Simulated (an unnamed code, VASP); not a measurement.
# H3CO (liquid ethylene glycol at 300 K) in two plane-wave programs

Wanted: the spread between two codes on one cell, functional and k mesh. The cell is taken from a series of runs on this material, whose earlier steps may have relaxed, scaled, displaced or heated it; both programs get it as it stands.

Method: plane waves, with VASP 6.6.1 beside it; PBE with D3(BJ), in the unnamed code.

**1. The structure**

The cell holds 170 atoms: 34 O, 34 C and 102 H. Cell: a = 11.643 Å, b = 11.643 Å, c = 11.643 Å, α = 90.0°, β = 90.0°, γ = 90.0°. As first built, before any earlier steps moved the atoms or strained the cell (in the runner's words): 17 ethylene glycol placed at random, at 1.11 g/cm^3; overlaps pushed apart, then 10 ps at 450 K with MMFF94 bonds, angles, torsions, charges and radii (Halgren, J. Comput. Chem. 17, 490 (1996)) in harmonic and 12-6 forms. Snapshot after 20 ps at 300 K and fixed volume.

**2. VASP: single point, PBE with D3(BJ)**

A single point takes one fixed geometry, so differences don't come from the geometry; what else differs is listed under the comparison.

Lines of VASP's logs that name or quote its potential files are left out.

Contents of INCAR:

```
SYSTEM = H3CO
PREC = Accurate
ENCUT = 600
EDIFF = 1E-06
NELM = 120
ISMEAR = 0
SIGMA = 0.01
LREAL = Auto
ALGO = Normal
GGA = PE
IVDW = 12
NBANDS = 340
LORBIT = 11
LWAVE = .FALSE.
LCHARG = .FALSE.
ISIF = 2
LASPH = .TRUE.
GGA_COMPAT = .FALSE.
EFERMI = MIDGAP
```

Contents of POSCAR:

```
H3CO
1.0
   11.6434300000      0.0000000000      0.0000000000
    0.0000000000     11.6434300000      0.0000000000
    0.0000000000      0.0000000000     11.6434300000
O C H
34 34 102
Direct
    0.8591900000      0.1008300000      0.1643500000
    0.0046000000      0.0506200000      0.9589100000
    0.6825200000      0.0589700000      0.5660800000
    0.8807000000      0.9899600000      0.4363300000
    0.2361100000      0.4050100000      0.5697600000
    0.2925400000      0.6081800000      0.4188600000
    0.6277200000      0.8145600000      0.8159300000
    0.6098600000      0.0140300000      0.9478700000
    0.5660800000      0.1199500000      0.3757800000
    0.4353600000      0.2442500000      0.1945300000
    0.8053900000      0.4052700000      0.3608600000
    0.9219500000      0.5647500000      0.4928500000
    0.3610100000      0.9242400000      0.1031200000
    0.4192000000      0.1386300000      0.9836000000
    0.5389400000      0.4540600000      0.5104900000
    0.5565400000      0.6278600000      0.7035800000
    0.0685200000      0.1726000000      0.7696700000
    0.1073300000      0.3510900000      0.9561200000
    0.1901300000      0.0770900000      0.5940300000
    0.3590900000      0.2469200000      0.6855200000
    0.7117700000      0.9741500000      0.2717200000
    0.7604700000      0.7382500000      0.3446400000
    0.0327000000      0.9832300000      0.2582500000
    0.2664000000      0.9092400000      0.3188200000
    0.9350100000      0.4471800000      0.0857600000
    0.6945300000      0.4895500000      0.1601000000
    0.5614100000      0.3449100000      0.7180300000
    0.4654000000      0.5190700000      0.8821000000
    0.2779700000      0.4929800000      0.0238300000
    0.4391300000      0.7013000000      0.0455400000
[... 134 atom lines left out ...]
    0.3731700000      0.3477500000      0.3015000000
    0.2285700000      0.3222700000      0.1865000000
    0.1349600000      0.3857900000      0.2888400000
    0.1051500000      0.1762500000      0.2808300000
    0.1574300000      0.2180600000      0.4190900000
    0.2567800000      0.0547700000      0.3243300000
```

Contents of KPOINTS:

```
Automatic mesh
0
Gamma
1 1 1
0 0 0
```

PAW data sets: O, C and H (PBE family, release 64).

On the command line:

```bash
export OMP_NUM_THREADS=3
mpirun -np 1 vasp_gam
```

Numbers of over 12 decimals in the logs are rounded to 6 here.

The log of the run:

```text
[banner, memory and clock lines left out]
running    1 mpi-ranks, on    1 nodes
[...]
Offloading initialized ...    1 GPUs detected
[...]
LDA part: xc-table for (Slater+PW92), standard interpolation
 POSCAR, INCAR and KPOINTS ok, starting setup
[...]
entering main loop
       N       E                     dE             d eps       ncg     rms          rms(c)
DAV:   1     0.359335535883E+04    0.35934E+04   -0.25474E+05   680   0.136E+03
DAV:   2    -0.575638219832E+03   -0.41690E+04   -0.39388E+04   844   0.311E+02
DAV:   3    -0.976496293795E+03   -0.40086E+03   -0.39717E+03   856   0.987E+01
DAV:   4    -0.985194218069E+03   -0.86979E+01   -0.86603E+01   864   0.158E+01
[...]
DAV:  18    -0.913736565067E+03    0.91759E-05   -0.33997E-05   808   0.121E-02    0.481E-03
DAV:  19    -0.913736563732E+03    0.13355E-05   -0.45159E-06   848   0.539E-03    0.316E-03
DAV:  20    -0.913736563107E+03    0.62472E-06   -0.12001E-06   560   0.290E-03
   1 F= -.92153366E+03 E0= -.92153366E+03  d E =0.000000E+00
```

OUTCAR, selected parts (step 2):

```text
  FREE ENERGIE OF THE ION-ELECTRON SYSTEM (eV)
  ---------------------------------------------------
  free  energy   TOTEN  =      -921.5336582114 eV

  energy  without entropy=     -921.5336582114  energy(sigma->0) =     -921.53365821
```

The run ends at a pressure of -0.06 GPa, with forces up to 1.5 eV/Å.

**3. The unnamed code: single point, PBE with D3(BJ)**

The unnamed code runs on its default PAW (the set named soft_2) files.

The same cell, functional and mesh now go to the unnamed code, which takes its cutoff from its data sets.

Contents of input.yaml:

```yaml
crystal:
  lattice:
    - [11.64343, 0.0, 0.0]
    - [0.0, 11.64343, 0.0]
    - [0.0, 0.0, 11.64343]
  atoms:
    - { symbol: O, position: [0.85919, 0.10083, 0.16435] }
    - { symbol: C, position: [0.84923, 0.15185, 0.05278] }
    - { symbol: C, position: [0.88269, 0.07077, 0.95723] }
    - { symbol: O, position: [0.0046, 0.05062, 0.95891] }
    - { symbol: H, position: [0.93363, 0.05951, 0.1735] }
    - { symbol: H, position: [0.90115, 0.23078, 0.04976] }
    - { symbol: H, position: [0.7585, 0.17546, 0.0419] }
    - { symbol: H, position: [0.85816, 0.10934, 0.87415] }
    - { symbol: H, position: [0.83654, 0.98861, 0.96595] }
    - { symbol: H, position: [0.01781, 0.96581, 0.95444] }
    - { symbol: O, position: [0.68252, 0.05897, 0.56608] }
    - { symbol: C, position: [0.78948, 0.11425, 0.582] }
    - { symbol: C, position: [0.86955, 0.10582, 0.47865] }
    - { symbol: O, position: [0.8807, 0.98996, 0.43633] }
    - { symbol: H, position: [0.64065, 0.09337, 0.49999] }
    - { symbol: H, position: [0.83031, 0.07238, 0.65624] }
    - { symbol: H, position: [0.7792, 0.20632, 0.6037] }
    - { symbol: H, position: [0.9561, 0.13421, 0.50368] }
    - { symbol: H, position: [0.83987, 0.16145, 0.40817] }
    - { symbol: H, position: [0.81287, 0.97361, 0.38676] }
    - { symbol: O, position: [0.23611, 0.40501, 0.56976] }
    - { symbol: C, position: [0.20482, 0.52302, 0.59172] }
    - { symbol: C, position: [0.28791, 0.60978, 0.54166] }
    - { symbol: O, position: [0.29254, 0.60818, 0.41886] }
    - { symbol: H, position: [0.26378, 0.39722, 0.49017] }
    - { symbol: H, position: [0.20422, 0.53363, 0.6855] }
    - { symbol: H, position: [0.11698, 0.5385, 0.56028] }
    - { symbol: H, position: [0.37376, 0.59645, 0.57896] }
    - { symbol: H, position: [0.25761, 0.69585, 0.56618] }
    - { symbol: H, position: [0.31536, 0.53148, 0.39285] }
[... 134 atom lines left out ...]
    - { symbol: H, position: [0.37317, 0.34775, 0.3015] }
    - { symbol: H, position: [0.22857, 0.32227, 0.1865] }
    - { symbol: H, position: [0.13496, 0.38579, 0.28884] }
    - { symbol: H, position: [0.10515, 0.17625, 0.28083] }
    - { symbol: H, position: [0.15743, 0.21806, 0.41909] }
    - { symbol: H, position: [0.25678, 0.05477, 0.32433] }
kpoints:
  mp_grid: { grid: [1, 1, 1] }
hamiltonian:
  xc: pbe
  dispersion: d3bj
scf:
  occupations: { method: fixed }
output:
  forces: true
  stress: true
  populations: intrinsic
  dos:
    method: { smearing: { sigma: 0.1 } }
    de: 0.1
    projected: { site_lists: { C: [C], H: [H], O: [O] } }
  eigenvalues: true
```

On the command line:

```bash
dft run input.yaml --threads 4 --pin off --max-ram 8192MiB --backend cpu --events-out ev --progress --plain --runs-dir out
```

The log of the run:

```text
Engine: dft, aarch64-unknown-linux-gnu
Pseudopotentials: kind: paw
Pseudopotential: O, paw, valence charge 6, recommended cutoff 420 eV (normal), O.paw
Pseudopotential: C, paw, valence charge 4, recommended cutoff 420 eV (normal), C.paw
Pseudopotential: H, paw, valence charge 1, recommended cutoff 420 eV (normal), H.paw
Functional definition: PBE
  parameter kappa = 0.804
  parameter beta = 0.066725
  exchange = pbe_x(kappa = kappa, mu = beta*pi^2/3)
  correlation = pbe_c(beta = beta)
Crystal: 170 atoms, lattice volume = 1578.494 Å³
Basis set: ecut = 420 eV, 31031 PW (Γ), exchange–correlation on 160×160×160 points (8 copies of the dense FFT grid, shifted against one another)
Bands: 391, of which v1, the nominal top of the filled ones, is band 221 counted from 1 (220 counted from 0)
Symmetry: 1 space group operations
Space group: P1 (ITA 1), of the structure as read, at distance tolerance 1.2e-4 Å
k-points: 1
Non-local potential: O, projectors of the file, l = 0: 2, l = 1: 2, l = 2: 1
Non-local potential: C, projectors of the file, l = 0: 2, l = 1: 2, l = 2: 1
Non-local potential: H, projectors of the file, l = 0: 2, l = 1: 1
PAW form: soft (Blöchl's): semilocal exchange-correlation on the pseudo side does not see the compensation charge
PAW one-centre angular grid: O, 110 points (default); XC on 64 Gauss nodes
PAW one-centre angular grid: C, 110 points (default); XC on 64 Gauss nodes
PAW one-centre angular grid: H, 110 points (default); XC on 64 Gauss nodes
Initial density: superposition of atomic densities (neutral atoms: chi_scale 0, normalization atom), corrected by the library's trained network
Initial wavefunctions: pseudopotential atomic-orbital guess
Functional: x = pbe(κ = 0.804, μ = 0.219515), c = pbe(β = 0.066725)
SCF iter   1: F=—  HF=-29453.441110 eV  |F-HF|=—  |Δ(HF+E_count)|=         —  Δρ=5.14e-3  dr2=6.84e-1  ethr=1.77e-3  ⟨swp⟩=5.0  Hψ=1317  notcnv=0  defer=168
preconditioner: auto → Resta (q_TF=auto, 2.207 Å⁻¹)  ε∞=2.3  [insulator: Δε(μ)=4.535 eV  Ē_g=17.088 eV  n_scr=256 (ndim 8)  ℏωp=19.6 eV  f_vac=0.225  ε∞_Penn≈2.3]
SCF iter   2: F=—  HF=-29453.278849 eV  |F-HF|=—  |Δ(HF+E_count)|=   1.62e-1  Δρ=2.66e-3  dr2=1.45e-1  ethr=1.55e-4  ⟨swp⟩=2.0  Hψ=488  notcnv=0  defer=168
SCF iter   3: F=—  HF=-29453.255320 eV  |F-HF|=—  |Δ(HF+E_count)|=   2.35e-2  Δρ=1.25e-3  dr2=3.40e-2  ethr=3.29e-5  ⟨swp⟩=3.0  Hψ=419  notcnv=0  defer=168
SCF iter   4: F=—  HF=-29453.252357 eV  |F-HF|=—  |Δ(HF+E_count)|=   2.96e-3  Δρ=4.02e-4  dr2=3.80e-3  ethr=7.69e-6  ⟨swp⟩=3.0  Hψ=641  notcnv=0  defer=168
SCF iter   5: F=—  HF=-29453.252891 eV  |F-HF|=—  |Δ(HF+E_count)|=   5.34e-4  Δρ=1.74e-4  dr2=5.05e-4  ethr=8.60e-7  ⟨swp⟩=2.0  Hψ=416  notcnv=0  defer=168
SCF iter   6: F=—  HF=-29453.252793 eV  |F-HF|=—  |Δ(HF+E_count)|=   9.88e-5  Δρ=6.64e-5  dr2=5.85e-5  ethr=1.14e-7  ⟨swp⟩=2.0  Hψ=445  notcnv=0  defer=168
SCF iter   7: F=—  HF=-29453.252820 eV  |F-HF|=—  |Δ(HF+E_count)|=   2.77e-5  Δρ=3.14e-5  dr2=1.40e-5  ethr=1.32e-8  ⟨swp⟩=2.0  Hψ=446  notcnv=0  defer=168
SCF iter   8: F=—  HF=-29453.252815 eV  |F-HF|=—  |Δ(HF+E_count)|=   5.67e-6  Δρ=5.78e-6  dr2=6.93e-7  ethr=3.17e-9  ⟨swp⟩=2.0  Hψ=444  notcnv=0  defer=168
SCF iter   9: F=—  HF=-29453.252814 eV  |F-HF|=—  |Δ(HF+E_count)|=   4.23e-7  Δρ=3.22e-6  dr2=1.54e-7  ethr=2.26e-11  ⟨swp⟩=15.0  Hψ=3007  notcnv=0
SCF iter  10: F=-29453.252814 eV  HF=-29453.252814 eV  |F-HF|=3.72e-8  |Δ(HF+E_count)|=   5.38e-8  Δρ=1.90e-6  dr2=4.66e-8  ethr=2.26e-11  ⟨swp⟩=5.0  Hψ=1372  notcnv=0
SCF 1 converged in 10 iterations: F = -29453.252814 eV  dr2 = 4.66e-8
  greatest PAW one-centre occupation: 0.864 electrons in one spin orbital (limit 2), on the O atom at site 50 (counted from 0), in its partial waves of l = 0
SCF converged after 10 iterations
Free energy (F): -29453.252814 eV
Harris-Foulkes:  -29453.252814 eV  (|F-HF|=3.72e-8)
Internal energy: -29453.252814 eV  (E = F + TS)
E sigma→0 (E₀):  -29453.252814 eV
Fermi energy:    -0.522971 eV
--- Per-component energies (eV) ---
  E_band       = -3565.132315
  E_kinetic    = 10477.205396
  E_local      = -34858.182854  (includes V_loc(G=0)·N_el)
  E_nonlocal   = 2725.776259
  E_hartree    = 13001.802600
  E_xc         = -5043.298378
  E_vxc        = -6384.377361  (∫ρ·V_xc dr)
  E_paw        = -8820.374542  (= ΣΔE_a)
  E_vpaw       = -1529.113076  (= ΣTr[D̂ρ^β])
  E_aug_tail   = -0.049541  (compensation charges beyond the density's cutoff)
  E_ewald      = -6928.333569
  E_disp       = -7.798185  (pairwise vdW)
  E_smearing   = -0.000000  (= −TS)
  E_closure    = -0.000000  (closes the sum)
  Σ components = -29453.252814   (vs F -29453.252814, Δ=0.00e0)
--- Forces (eV/Å), atoms counted from 1 ---
  atom   1  O      0.05785368    -0.05819950    -0.16290811
  atom   2  C     -0.02149266    -0.03695757     0.13600873
  atom   3  C     -0.41963236    -0.10412027    -0.01584684
[...]
atom 157  H      0.05950843     0.00119589     0.00392216
  atom 158  H     -0.06423663     0.01658072    -0.03584011
  atom 159  H     -0.00867721    -0.00449741    -0.04605383
  atom 160  H     -0.02364941     0.08193669    -0.04829124
  atom 161  O     -0.02119121     0.00188043    -0.02611631
  atom 162  C      0.01823685     0.03105494     0.01218515
  atom 163  C     -0.00169267     0.00280296     0.01669699
  atom 164  O     -0.01473009    -0.06488046    -0.04527202
  atom 165  H     -0.00724686     0.00458510     0.02338401
  atom 166  H      0.00679384    -0.00794416    -0.00177948
  atom 167  H     -0.01390711    -0.00369980     0.01164512
  atom 168  H     -0.00611496     0.01429831     0.00508422
  atom 169  H      0.00149969     0.00282175    -0.01624028
  atom 170  H      0.01780828     0.07204786     0.03400058
  max |Σ_I F_I| component: 7.39e-5 eV/Å
--- Stress (GPa, compression-positive) ---
        0.124277       0.044462      -0.075025
        0.044462      -0.289779      -0.130024
       -0.075025      -0.130025      -0.144818
  P = ⅓ Tr σ = -0.1034 GPa (-1.034 kbar)
--- Band table (eV) ---
  k-point 0: bands = [... 217 lower, -0.9073, -0.8307, -0.7085, -0.5230, 3.3475, 4.3186, 4.4532, 4.6409, ... 166 higher]
--- intrinsic populations: 170 sites ---
  site symbol       q [e]
     0      O      6.5575
     1      C      4.1186
     2      C      4.1259
     3      O      6.5428
     4      H      0.6296
     5      H      0.8219
     6      H      0.8129
     7      H      0.8421
     8      H      0.8286
     9      H      0.6165
    10      O      6.6081
    11      C      4.1136
    12      C      4.1373
    13      O      6.5345
    14      H      0.6399
    15      H      0.8516
    16      H      0.8403
    17      H      0.8147
    18      H      0.8369
    19      H      0.6320
    20      O      6.5745
    21      C      4.1305
    22      C      4.1315
    23      O      6.6065
[...]
162      C      4.1261
   163      O      6.5774
   164      H      0.6199
   165      H      0.8292
   166      H      0.8294
   167      H      0.8341
   168      H      0.8423
   169      H      0.6282
  spilling = 0.000000 (of n_electrons = 442.000000)
```

Elapsed: 27 s, on 4 threads of Arm Neoverse V1, shared host; peak memory 2 GiB.

The column dr2 measures how far the density is from self-consistency, as an energy; F and HF (Harris–Foulkes) agree once it is small.

**4. Side by side**

Known differences besides the potentials themselves: fixed occupations in the unnamed code, narrow Gaussian smearing in VASP; the cutoff is 420 eV in the unnamed code and 600 eV in VASP (PREC = Accurate, projectors in real space). Total energies have different zeros and are not compared.

The two programs side by side:

| quantity | unnamed code | VASP | difference |
| --- | --- | --- | --- |
| pressure (GPa) | -0.10 | -0.06 | -0.05 |
| gap on the k mesh (eV) | 3.870 | 3.850 | +0.020 |

Forces on 10 of the 170 atoms, those with the largest forces and the largest differences (eV/Å; atoms numbered as in POSCAR):

| atom | unnamed code x, y, z | VASP x, y, z |
| --- | --- | --- |
| O2 | 0.464, -1.369, 0.060 | 0.559, -1.340, 0.044 |
| O17 | -0.043, -0.165, 0.233 | 0.002, -0.245, 0.188 |
| O31 | -0.231, -0.071, 0.314 | -0.167, -0.128, 0.248 |
| O32 | 0.131, 0.008, 0.310 | 0.093, -0.041, 0.238 |
| C36 | -0.420, -0.104, -0.016 | -0.531, -0.069, -0.019 |
| C37 | -0.058, 0.009, -0.054 | 0.059, 0.056, -0.013 |
| C42 | -0.053, 0.025, -0.017 | -0.027, 0.032, -0.145 |
| C45 | -0.024, -0.010, 0.008 | 0.102, -0.027, -0.019 |
| H74 | -0.179, 1.390, -0.009 | -0.137, 1.319, -0.008 |
| H117 | 0.106, 0.231, -0.271 | 0.107, 0.168, -0.207 |

The forces differ by 48 meV/Å r.m.s., which is 42.8 % of the r.m.s. force of 0.113 eV/Å (both taken over all components). A gap on the mesh is an upper bound, since the band edges may lie between its points.

**5. What came out**

| Property | Result |
| --- | --- |
| r.m.s. force difference (single point, PBE with D3(BJ)) | 48 meV/Å |

**Reading.** The r.m.s. force difference is 48 meV/Å (single point, PBE with D3(BJ)), beyond the 12 meV/Å picked in this series as the mark of a large difference. What causes the difference of the single point, PBE with D3(BJ) pair stays open here. Such differences can come from data sets, numerical settings and the points named under the comparisons, not from the functional's error against experiment.

[Lines on the potential files, build, host, timing and source positions are cut from VASP's logs without a mark.]

[Logs are printed without paths, hosts, clocks, repeated set-up lines and the standing remarks that a program may print on its own settings, such as how far it seeks lower states.]

[Hosts, paths, dates, database ids (printed as entryN), source tags and the programs' standing remarks are cut or masked in the printed files.]

[VASP runs that did not converge can be left out without a line of their own.]

[The MMFF94 radii named for the starting cell were scaled by 0.96; in molecules described by MMFF94, hydrogen bound to N, O or S took a small fixed 12-6 site in their place.]
